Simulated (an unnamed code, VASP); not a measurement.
# Cross-check of Ge (Germanium) between VASP and the unnamed code, part 3 of 5

One calculation is typed for both programs; each brings its own data sets. How far apart do they land? Of the first pair: The structure shown is the end of the unnamed-code relaxation below.

VASP 6.6.1 and the unnamed code.

So far: The structure; the unnamed code: relaxation, LDA; VASP: single point, LDA, cell relaxed in part, pair 1.

### 3. VASP: single point, LDA, cell relaxed in part, pair 1 (continued)

Level of this step: LDA; plane waves and PAW (Ge_d) (VASP).

Numbers of over 12 decimals in the logs are rounded to 6 here.

From OUTCAR (step 3):

```text
ion  position               nearest neighbor table
   1  0.500  0.500  0.500-   2 2.44   2 2.44   2 2.44   2 2.44
   2  0.750  0.750  0.750-   1 2.44   1 2.44   1 2.44   1 2.44

  LATTYP: Found a body centered tetragonal cell.
 ALAT       =     3.9642702666
 C/A-ratio  =     1.4322182435

 Subroutine GETGRP returns: Found  4 space group operations
 (whereof  2 operations were pure point group operations)

The static configuration has the point symmetry C_1h.
 The point group associated with its full space group is C_2h.

   k-points           NKPTS =   1728   k-points in BZ     NKDIM =   1728   number of bands    NBANDS=     20

   dimension x,y,z NGX =    30 NGY =   30 NGZ =   30
   dimension x,y,z NGXF=    60 NGYF=   60 NGZF=   60

   ENCUT  =  500.0 eV  36.75 Ry    6.06 a.u.   7.27  7.27  7.23*2*pi/ulx,y,z

   NELECT =      28.0000    total number of electrons

 k-points in reciprocal lattice and weights: Points of the shifted mesh
   0.04166667  0.04166667  0.04166667       0.001
   0.04166667  0.04166667  0.12500000       0.001
   0.04166667  0.04166667  0.20833333       0.001
   0.04166667  0.04166667  0.29166667       0.001
   0.04166667  0.04166667  0.37500000       0.001
   0.04166667  0.04166667  0.45833333       0.001
   0.04166667  0.04166667  0.54166667       0.001
   0.04166667  0.04166667  0.62500000       0.001
   0.04166667  0.04166667  0.70833333       0.001
[...]
0.95833333  0.95833333  0.87500000       0.001
   0.95833333  0.95833333  0.95833333       0.001

 average (electrostatic) potential at core
       1 -75.2898       2 -75.2898

 E-fermi :   4.9261

 k-point     1 :       0.0417    0.0417    0.0417
  band No.  band energies     occupation
    ...
     10     -19.8213      2.00000
     11      -8.0223      2.00000
     12       4.1152      2.00000
     13       4.7921      2.00000
     14       4.8586      2.00000
     15       5.4730      0.00000
     16       7.4514      0.00000
     17       7.4580      0.00000
     18       7.5232      0.00000
     19      11.2447      0.00000
    ...

 k-point     2 :       0.0417    0.0417    0.1250
  band No.  band energies     occupation
    ...
     10     -19.8132      2.00000
     11      -7.9071      2.00000
     12       2.9415      2.00000
     13       4.2879      2.00000
     14       4.7863      2.00000
     15       6.0420      0.00000
     16       7.5733      0.00000
     17       7.6309      0.00000
     18       8.2700      0.00000
     19      11.8423      0.00000
    ...

 k-point     3 :       0.0417    0.0417    0.2083
  band No.  band energies     occupation
    ...
     10     -19.8043      2.00000
     11      -7.6243      2.00000
     12       1.3586      2.00000
     13       3.8452      2.00000
     14       4.4660      2.00000
     15       5.9570      0.00000
     16       8.0061      0.00000
     17       8.2428      0.00000
     18       9.3827      0.00000
     19      12.7518      0.00000
    ...

  Total        0.0351233      0.0351233     -0.2369773     -0.0025472     -0.0020622     -0.0020623
  in kB        1.2613540      1.2613540     -8.5103694     -0.0914738     -0.0740565     -0.0740606
  external PRESSURE =      -1.9958872 kB  Pullay stress =       0.0000000 kB

  energy-cutoff  :      500.00
  volume of cell :       44.61
      direct lattice vectors                 reciprocal lattice vectors
     0.000000000  2.803162388  2.838850099    -0.178369973  0.178369973  0.176127651
     2.803162388  0.000000000  2.838850099     0.178369973 -0.178369973  0.176127651
     2.803162388  2.803162388  0.000000000     0.178369973  0.178369973 -0.176127651

 POSITION                                       TOTAL-FORCE (eV/Angst)
 -----------------------------------------------------------------------------------
      2.80302      2.80302      2.83868         0.000151      0.000151      0.000203
      4.20488      4.20488      4.25845        -0.000151     -0.000151     -0.000203
 -----------------------------------------------------------------------------------
    total drift:                               -0.000000     -0.000000     -0.000000

  FREE ENERGIE OF THE ION-ELECTRON SYSTEM (eV)
  ---------------------------------------------------
  free  energy   TOTEN  =       -10.3853902249 eV

  energy  without entropy=      -10.3853902249  energy(sigma->0) =      -10.38539022

 total charge
# of ion       s       p       d       tot
------------------------------------------
    1        1.140   1.279  10.025  12.444
    2        1.140   1.279  10.025  12.444
--------------------------------------------------
tot          2.280   2.557  20.051  24.888

[... 3 further parts left out ...]
```

The run ends at a pressure of -0.20 GPa, with forces up to 2.9e-4 eV/Å.

### 4. Comparison

Known differences besides the potentials themselves: the cutoff is 420 eV in the unnamed code and 500 eV in VASP; VASP's log shows a relativistic correction to its local exchange, the unnamed code's none; the unnamed code's pressure holds a Pulay correction, VASP's none. Total energies have different zeros and are not compared.

The two programs side by side:

```
              quantity  unnamed  VASP  difference
        pressure (GPa)   -0.32  -0.20       -0.13
gap on the k mesh (eV)   0.117  0.135      -0.018
```

A gap on the mesh is an upper bound, since the band edges may lie between its points.

### 5. The unnamed code: relaxation, LDA

This run makes the geometry at which the two programs are then compared. The cell compared in this pair holds 44.94 Å³, against 44.61 Å³ for the pair before.

The structure compared here is the end of the unnamed-code relaxation.

input.yaml

```yaml
crystal:
  lattice:
    - [0.0281683461, 2.8387891797, 2.7997882313]
    - [2.8387891797, 0.0281683461, 2.7997882313]
    - [2.8669575257, 2.8669575257, 0.0]
  atoms:
    - { symbol: Ge, position: [0.5006218684, 0.5006218684, 0.4993206514] }
    - { symbol: Ge, position: [0.7493781316, 0.7493781316, 0.7506793486] }
  conventional_axes: [[0, 0, 1], [1, -1, 0], [1, 1, -1]]
kpoints:
  mp_grid: { grid: [12, 12, 12], shift: [0.5, 0.5, 0.5] }
hamiltonian:
  xc: lda
  pseudopotentials: { kind: paw, paw: { folder: soft_1 }, xc_functional: pbe }
scf:
  occupations: { method: gaussian, width: 0.015 }
output:
  forces: true
  stress: true
  eigenvalues: true
relax:
  adjacent_minimum: "off"
  f_tol: 0.001
  max_steps: 60
  cell: { stress_tol: 0.01, fix: [a, angles] }
```

Started as:

```bash
> dft run input.yaml --threads 4 --pin off --max-ram 10240MiB --backend cpu --events-out ev --progress --plain --runs-dir out
```

Log:

```text
[...]
Crystal: 2 atoms, lattice volume = 45.121 Å³
Basis set: ecut = 420 eV, 901 PW (Γ)
Bands: 18, of which v1, the nominal top of the filled ones, is band 14 counted from 1 (13 counted from 0)
Symmetry: 4 space group operations
[...]
k-points: 468 of 1728
[...]
--- Relaxed structure (3 steps of the walk, 3 accepted, 1 SCFs on fresh bases) ---
[...]
cell:  # Å, volume = 44.9410 Å³
    - [0.028357, 2.838600, 2.788991]
    - [2.838600, 0.028357, 2.788991]
    - [2.8669575257, 2.8669575257, -1.9745545241620083e-13]
  atoms:
    - { symbol: Ge, position: [0.501277, 0.501277, 0.498660] }
    - { symbol: Ge, position: [0.748723, 0.748723, 0.751340] }
[key lines of the parts left out:]
SCF converged after 5 iterations
Free energy (F): -8431.448112 eV
Fermi energy:    8.414366 eV
P = ⅓ Tr σ = -0.8249 GPa (-8.249 kbar)
```

It took 15 s on 4 threads of Intel Xeon 6975P-C (Granite Rapids), shared host; peak memory 0.61 GiB.

(Part 3 of 5 ends here.)

[Lines on the potential files, build, host, timing and source positions are cut from VASP's logs without a mark.]

[Logs are printed without paths, hosts, clocks, repeated set-up lines and the standing remarks that a program may print on its own settings, such as how far it seeks lower states.]

[Hosts, paths, dates, database ids (printed as entryN), source tags and the programs' standing remarks are cut or masked in the printed files.]

[VASP runs that did not converge can be left out without a line of their own.]
